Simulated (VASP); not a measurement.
# BiSbPt2 (P-6m2) in VASP: notebook, part 2 of 3

VASP 6.6.1.

## Step 5: Relaxation of cell and atoms, LDA

This run uses another cell than the first one, of 21.98 Å³/atom, 1.038 times its volume.

File INCAR:

```
SYSTEM = BiSbPt2
PREC     = Accurate       ! precision mode
ENCUT    = 600            ! plane-wave cutoff, eV
EDIFF    = 1E-6           ! SCF threshold, eV
ISMEAR   = -1             ! smearing method
SIGMA    = 0.15           ! smearing width, eV
LREAL    = .FALSE.        ! projectors in reciprocal space
LASPH    = .TRUE.         ! aspherical terms in the spheres
NELM     = 80             ! most SCF steps
ALGO     = Normal         ! electronic algorithm
ISIF     = 3              ! what is computed and relaxed
LWAVE    = .FALSE.        ! write WAVECAR
LCHARG   = .FALSE.        ! write CHGCAR
IBRION   = 2              ! ionic algorithm
NSW      = 50             ! ionic steps
EDIFFG   = -0.01          ! ionic threshold
```

File KPOINTS:

```
Automatic mesh
0
G
  6 6 4
  0 0 0
```

File POSCAR:

```
BiSbPt2
1.0
    4.2759210000      0.0000000000      0.0000000000
   -2.1379600000      3.7030560000      0.0000000000
    0.0000000000      0.0000000000      5.5527030000
Sb Bi Pt
1 1 2
Direct
    0.3333333333      0.6666666667      0.5000000000
    0.0000000000      0.0000000000      0.0000000000
    0.6666666667      0.3333333333      0.7450180000
    0.6666666667      0.3333333333      0.2549820000
```

Potentials or basis: VASP PAW LDA potentials, release 64 (Sb, Bi_d, Pt).

The run is started by

```bash
cat potpaw_LDA.64/Sb/POTCAR potpaw_LDA.64/Bi_d/POTCAR potpaw_LDA.64/Pt/POTCAR > POTCAR
mpirun -np 1 vasp_std > vasp.out
```

OUTCAR:

```text
SYSTEM = BiSbPt2
   PREC = Accurate
   ENCUT = 600
   EDIFF = 1E-6
   ISMEAR = -1
   LREAL = .FALSE.
   LASPH = .TRUE.
   NELM = 80
   ISIF = 3
   IBRION = 2
   NSW = 50
   EDIFFG = -0.01

 ion  position               nearest neighbor table
   1  0.333  0.667  0.500-   3 2.82   4 2.82   3 2.82   4 2.82   3 2.82   4 2.82   2 3.72   2 3.72
                             2 3.72   2 3.72   2 3.72   2 3.72
   2  0.000  0.000  0.000-   3 2.85   4 2.85   3 2.85   4 2.85   3 2.85   4 2.85   1 3.72   1 3.72
                             1 3.72   1 3.72   1 3.72   1 3.72
   3  0.667  0.333  0.745-   4 2.72   1 2.82   1 2.82   1 2.82   4 2.83   2 2.85   2 2.85   2 2.85

   4  0.667  0.333  0.255-   3 2.72   1 2.82   1 2.82   1 2.82   3 2.83   2 2.85   2 2.85   2 2.85

  LATTYP: Found a hexagonal cell.
 ALAT       =     4.2759210000
 C/A-ratio  =     1.2985981266

  Lattice vectors:

 A1 = (   4.2759210000,   0.0000000000,   0.0000000000)
 A2 = (  -2.1379600000,   3.7030560000,   0.0000000000)
 A3 = (   0.0000000000,   0.0000000000,   5.5527030000)

Analysis of symmetry for initial positions (statically):
=====================================================================
 Subroutine PRICEL returns:
 Original cell was already a primitive cell.

 Routine SETGRP: Setting up the symmetry group for a
 hexagonal supercell.

 Subroutine GETGRP returns: Found 12 space group operations
 (whereof 12 operations were pure point group operations)
 out of a pool of 24 trial point group operations.

The static configuration has the point symmetry D_3h.

Analysis of symmetry for dynamics (positions and initial velocities):
=====================================================================
 Subroutine PRICEL returns:
 Original cell was already a primitive cell.

 Routine SETGRP: Setting up the symmetry group for a
 hexagonal supercell.

 Subroutine GETGRP returns: Found 12 space group operations
 (whereof 12 operations were pure point group operations)
 out of a pool of 24 trial point group operations.

The dynamic configuration has the point symmetry D_3h.

 Subroutine INISYM returns: Found 12 space group operations
 (whereof 12 operations are pure point group operations),
 and found     1 'primitive' translations

----------------------------------------------------------------------------------------

                                     Primitive cell

  volume of cell :      87.9214

  direct lattice vectors                    reciprocal lattice vectors
     4.275921000  0.000000000  0.000000000     0.233867745  0.135023581  0.000000000
    -2.137960000  3.703056000  0.000000000     0.000000000  0.270047226  0.000000000
     0.000000000  0.000000000  5.552703000     0.000000000  0.000000000  0.180092470

  length of vectors
     4.275921000  4.275920568  5.552703000     0.270047199  0.270047226  0.180092470

  position of ions in fractional coordinates (direct lattice)
     0.333333333  0.666666667  0.500000000
     0.000000000  0.000000000  0.000000000
     0.666666667  0.333333333  0.745018000
     0.666666667  0.333333333  0.254982000

  ion indices of the primitive-cell ions
   primitive index   ion index
                 1           1
                 2           2
                 3           3
                 4           4

[... 58 lines left out ...]
   PREC   = accura    normal or accurate (medium, high low for compatibility)
   ISTART =      0    job   : 0-new  1-cont  2-samecut
   ICHARG =      2    charge: 1-file 2-atom 10-const
   ISPIN  =      1    spin polarized calculation?
   LNONCOLLINEAR =      F non collinear calculations
   LSORBIT =      F    spin-orbit coupling
   LASPH  =      T    aspherical Exc in radial PAW
   ENCUT  =  600.0 eV  44.10 Ry    6.64 a.u.   8.54  8.54 11.09*2*pi/ulx,y,z
   NELM   =     80;   NELMIN=  2; NELMDL= -5     # of ELM steps
   EDIFF  = 0.1E-05   stopping-criterion for ELM
   LREAL  =      F    real-space projection
   EDIFFG = -.1E-01   stopping-criterion for IOM
   NSW    =     50    number of steps for IOM
   IBRION =      2    ionic relax: 0-MD 1-quasi-New 2-CG
   NFREE  =      1    steps in history (QN), initial steepest desc. (CG)
   ISIF   =      3    stress and relaxation
   ISYM   =      2    0-nonsym 1-usesym 2-fastsym
   POTIM  = 0.5000    time-step for ionic-motion
   TEBEG  =    0.0;   TEEND  =   0.0 temperature during run
   PSTRESS=    0.0 pullay stress
   NELECT =      40.0000    total number of electrons
   NUPDOWN=      -1.0000    fix difference up-down
   EMIN   =  10.00;   EMAX   =-10.00  energy-range for DOS
   EFERMI =   0.00;   METHOD = LEGACY
   ISMEAR =    -1;   SIGMA  =   0.15  broadening in eV -4-tet -1-fermi 0-gaus
   EFERMI_NEDOS =   21; number of points for ismear=-14 and -15
   IALGO  =     38    algorithm
   IMIX   =      4    mixing-type and parameters
     AMIX     =   0.40;   BMIX     =  1.00
     AMIX_MAG =   1.60;   BMIX_MAG =  1.00
  volume/ion in A,a.u.               =      21.98       148.33
  Fermi-wavevector in a.u.,A,eV,Ry     =   1.259109  2.379371 21.570074  1.585356
  Thomas-Fermi vector in A             =   2.392685
   LORBIT       =      0    0 simple, 1 ext, 2 COOP (PROOUT), +10 PAW based schemes
   GGA     = CA    functional components
   LHFCALC =     F    Hartree Fock is set to
   AEXX    =    0.0000 exact exchange contribution
   IVDW    =     0    specifies the selected vdW correction
   LEPSILON=     F    determine dielectric tensor
   LRPA    =     F    only Hartree local field effects (RPA)
 conjugate gradient relaxation of ions
 non-spin polarized calculation
  energy-cutoff  :      600.00
  volume of cell :       87.92
 maximum number of plane-waves:      2958
 NGX is ok and might be reduce to    36
   NGX = 17   NGY = 17   NGZ = 23

--------------------------------------- Ionic step        1  -------------------------------------------

 number of electron      40.0000003 magnetization

 Free energy of the ion-electron system (eV)
  ---------------------------------------------------
  ext. energy  EPLUGINS =         0.00000000
  ---------------------------------------------------
  free energy    TOTEN  =       -25.75105419 eV

  energy without entropy =      -25.61203675  energy(sigma->0) =      -25.68154547

------------------------ aborting loop because EDIFF is reached ----------------------------------------

  FORCE on cell =-STRESS in cart. coord.  units (eV):
  Direction    XX          YY          ZZ          XY          YZ          ZX
  --------------------------------------------------------------------------------------
  -------------------------------------------------------------------------------------
  Total       -2.3377067     -2.3377064     -2.5618694     -0.0000003      0.0000000     -0.0000000
  in kB      -42.5996673    -42.5996625    -46.6845486     -0.0000058      0.0000000     -0.0000000
  external PRESSURE =     -43.9612928 kB  Pullay stress =       0.0000000 kB
[... 25 lines left out ...]
--------------------------------------- Ionic step        2  -------------------------------------------

 number of electron      40.0000000 magnetization

 E-fermi :  10.5426     XC(G=0): -11.9555

 val. band max:       10.5323076560   @ k =   0.3333   0.0000   0.0000
 cond. band min:      10.5898746111   @ k =   0.1667   0.1667   0.0000
 fundamental gap:      0.0575669551
 Fermi energy:        10.5425594175

 k-point     1 :       0.0000    0.0000    0.0000
  band No.  band energies     occupation
      1     -12.5901      2.00000
      2     -12.5901      2.00000
      3     -12.5861      2.00000
      4     -12.5860      2.00000
      5     -12.5627      2.00000
      6      -3.2255      2.00000
[... 625 lines left out ...]
  FREE ENERGIE OF THE ION-ELECTRON SYSTEM (eV)
  ---------------------------------------------------
  free  energy   TOTEN  =       -25.7925306944 eV

  energy  without entropy=      -25.6563870059  energy(sigma->0) =      -25.72445885

[... ionic steps 4 to 7 ...]

--------------------------------------- Ionic step        8  -------------------------------------------

 number of electron      40.0000000 magnetization

------------------------ aborting loop because EDIFF is reached ----------------------------------------
[... 71 lines left out ...]
--------------------------------------- Ionic step       10  -------------------------------------------

 number of electron      40.0000000 magnetization

 Free energy of the ion-electron system (eV)
  ---------------------------------------------------
  ext. energy  EPLUGINS =         0.00000000
  ---------------------------------------------------
  free energy    TOTEN  =       -25.79273526 eV

  energy without entropy =      -25.65718755  energy(sigma->0) =      -25.72496140

 E-fermi :   9.6098     XC(G=0): -11.6747

 val. band max:        9.5823646558   @ k =   0.5000  -0.0000   0.2500
 cond. band min:       9.6183666210   @ k =   0.1667   0.1667   0.2500
 fundamental gap:      0.0360019652
 Fermi energy:         9.6097816750

 k-point     1 :       0.0000    0.0000    0.0000
  band No.  band energies     occupation
      1     -13.3779      2.00000
      2     -13.3779      2.00000
      3     -13.3777      2.00000
      4     -13.3777      2.00000
      5     -13.3596      2.00000
      6      -3.6352      2.00000
[... 587 lines left out ...]
  FREE ENERGIE OF THE ION-ELECTRON SYSTEM (eV)
  ---------------------------------------------------
  free  energy   TOTEN  =       -25.7927352555 eV

  energy  without entropy=      -25.6571875471  energy(sigma->0) =      -25.72496140

 reached required accuracy - stopping structural energy minimisation
```

Wall time 6.4 min (1 thread of AMD EPYC 9755, shared host); peak memory 0.19 GiB.

Results:

| Quantity | Value |
| --- | --- |
| Free energy | -25.7927 eV |
| Relaxed volume | 21.25 Å³/atom |
| Relaxed cell | a = 4.225 Å, b = 4.225 Å, c = 5.497 Å, α = 90.00°, β = 90.00°, γ = 120.00° |
| Space group after relaxing (to 0.05 Å) | P-6m2 (No. 187) |
| Energy gained by relaxing | 10.4 meV/atom |
| Ionic steps | 10 |
| Pressure after relaxing | 0.0 GPa |
| Band gap on the k mesh | zero (band 20 reaches 11.86 eV, above the bottom of band 21 at 8.07 eV) |

Step by step:
| step | energy change (eV) | largest force (eV/Å) | pressure (GPa) | volume (Å³) |
| --- | --- | --- | --- | --- |
| 1 | 0.0000 | 0.0397 | -4.40 | 87.92 |
| 2 | 0.0777 | 0.1445 | 8.86 | 80.47 |
| 3 | -0.0415 | 0.0184 | -0.09 | 85.04 |
| 4 | -0.0415 | 0.0197 | 0.00 | 84.99 |
| 5 | -0.0417 | 0.0082 | 0.01 | 84.96 |
| 6 | -0.0417 | 0.0149 | 0.02 | 84.96 |
| 7 | -0.0417 | 0.0134 | 0.02 | 84.96 |
| 8 | -0.0417 | 0.0109 | 0.02 | 84.96 |
| 9 | -0.0417 | 0.0134 | 0.02 | 84.96 |
| 10 | -0.0417 | 0.0017 | -0.02 | 84.98 |

Final structure:
```yaml
crystal:
  lattice:
    - [4.22524, 0.00000, 0.00000]
    - [-2.11262, 3.65916, 0.00000]
    - [0.00000, 0.00000, 5.49660]
  atoms:
    - { symbol: Sb, position: [0.33333, 0.66667, 0.50000] }
    - { symbol: Bi, position: [0.00000, 0.00000, 0.00000] }
    - { symbol: Pt, position: [0.66667, 0.33333, 0.74496] }
    - { symbol: Pt, position: [0.66667, 0.33333, 0.25504] }
```

Caveat: spin-orbit coupling is left out, which moves the levels of the heavy elements.

## Step 6: Relaxation of cell and atoms, r2SCAN+D4

This run uses another cell than the first one, of 21.98 Å³/atom, 1.038 times its volume.

POSCAR is that of step 5.

File INCAR.step1:

```
PREC = Accurate
ENCUT = 600
ISMEAR = -1
SIGMA = 0.15
LREAL = False
LASPH = True
NELM = 60
GGA = PE
ALGO = Normal
EDIFF = 1E-4
LWAVE = True
LCHARG = False
```

File INCAR.step2:

```
PREC = Accurate
ENCUT = 600
EDIFF = 1E-7
ISMEAR = -1
SIGMA = 0.15
LREAL = False
LASPH = True
NELM = 60
ALGO = Normal
ISIF = 3
LWAVE = False
LCHARG = False
METAGGA = R2SCAN
LMIXTAU = True
IVDW = 13
VDW_S6 = 1.0
VDW_S8 = 0.6018749
VDW_A1 = 0.51559235
VDW_A2 = 5.77342911
IBRION = 2
NSW = 50
EDIFFG = -0.01
ISTART = 1
```

File KPOINTS:

```
regular mesh
0
Gamma
  6 6 4
```

Potentials or basis: VASP PAW PBE potentials, release 64 (Sb, Bi_d, Pt).

The run is started by

```bash
cat potpaw_PBE.64/Sb/POTCAR potpaw_PBE.64/Bi_d/POTCAR potpaw_PBE.64/Pt/POTCAR > POTCAR
cp INCAR.step1 INCAR
mpirun -np 1 vasp_std > vasp.out
cp INCAR.step2 INCAR
mpirun -np 1 vasp_std > vasp.out
```

Wall time 31 min (1 thread of AMD EPYC 9755, shared host); peak memory 0.26 GiB.

Results (log left out):

* Free energy: -189.4802 eV
* Relaxed volume: 21.79 Å³/atom
* Relaxed cell: a = 4.251 Å, b = 4.251 Å, c = 5.570 Å, α = 90.00°, β = 90.00°, γ = 120.00°
* Space group after relaxing (to 0.05 Å): P-6m2 (No. 187)
* Energy gained by relaxing: 1.0 meV/atom
* Ionic steps: 7
* Pressure after relaxing: 0.0 GPa
* Band gap on the k mesh: zero (band 20 reaches 11.59 eV, above the bottom of band 21 at 7.68 eV)
* Dispersion energy per atom: -0.209 eV

Step by step:
| step | energy change (eV) | largest force (eV/Å) | pressure (GPa) | volume (Å³) |
| --- | --- | --- | --- | --- |
| 1 | 0.0000 | 0.0330 | -1.07 | 87.92 |
| 2 | 0.0018 | 0.0018 | 1.72 | 86.07 |
| 3 | -0.0032 | 0.0180 | 0.14 | 87.09 |
| 4 | -0.0040 | 0.0193 | 0.05 | 87.11 |
| 5 | -0.0041 | 0.0202 | 0.01 | 87.13 |
| 6 | -0.0041 | 0.0200 | 0.02 | 87.12 |
| 7 | -0.0041 | 0.0005 | -0.02 | 87.16 |

Final structure:
```
Sb Bi Pt
1.0
     4.25078    0.00000    0.00000
    -2.12539    3.68128    0.00000
     0.00000    0.00000    5.56965
Sb Bi Pt
1 1 2
Direct
  0.33333 0.66667 0.50000
  0.00000 0.00000 0.00000
  0.66667 0.33333 0.74449
  0.66667 0.33333 0.25551
```

Levels at points of the mesh, in eV from the Fermi level:
| k point | band 18 | band 19 | band 20 | band 21 | band 22 | band 23 |
| --- | --- | --- | --- | --- | --- | --- |
| (0.00, 0.00, 0.00) | 0.11 | 0.11 | 0.82 | 2.59 | 2.64 | 3.04 |
| (0.50, 0.00, 0.00) | -2.58 | -2.19 | -2.03 | -1.01 | 2.02 | 4.46 |
| (0.00, 0.00, 0.50) | -1.60 | -1.15 | 2.29 | 2.29 | 2.67 | 2.67 |
| (0.50, 0.00, 0.50) | -3.09 | -2.85 | 0.43 | 0.68 | 1.27 | 1.89 |

Caveat: the PAW data sets were made with another functional, which shifts forces and pressure a little; spin-orbit coupling is left out, which moves the levels of the heavy elements; pairwise dispersion overbinds metals, which lowers pressure and volume.

(Continued in part 3 of 3.)
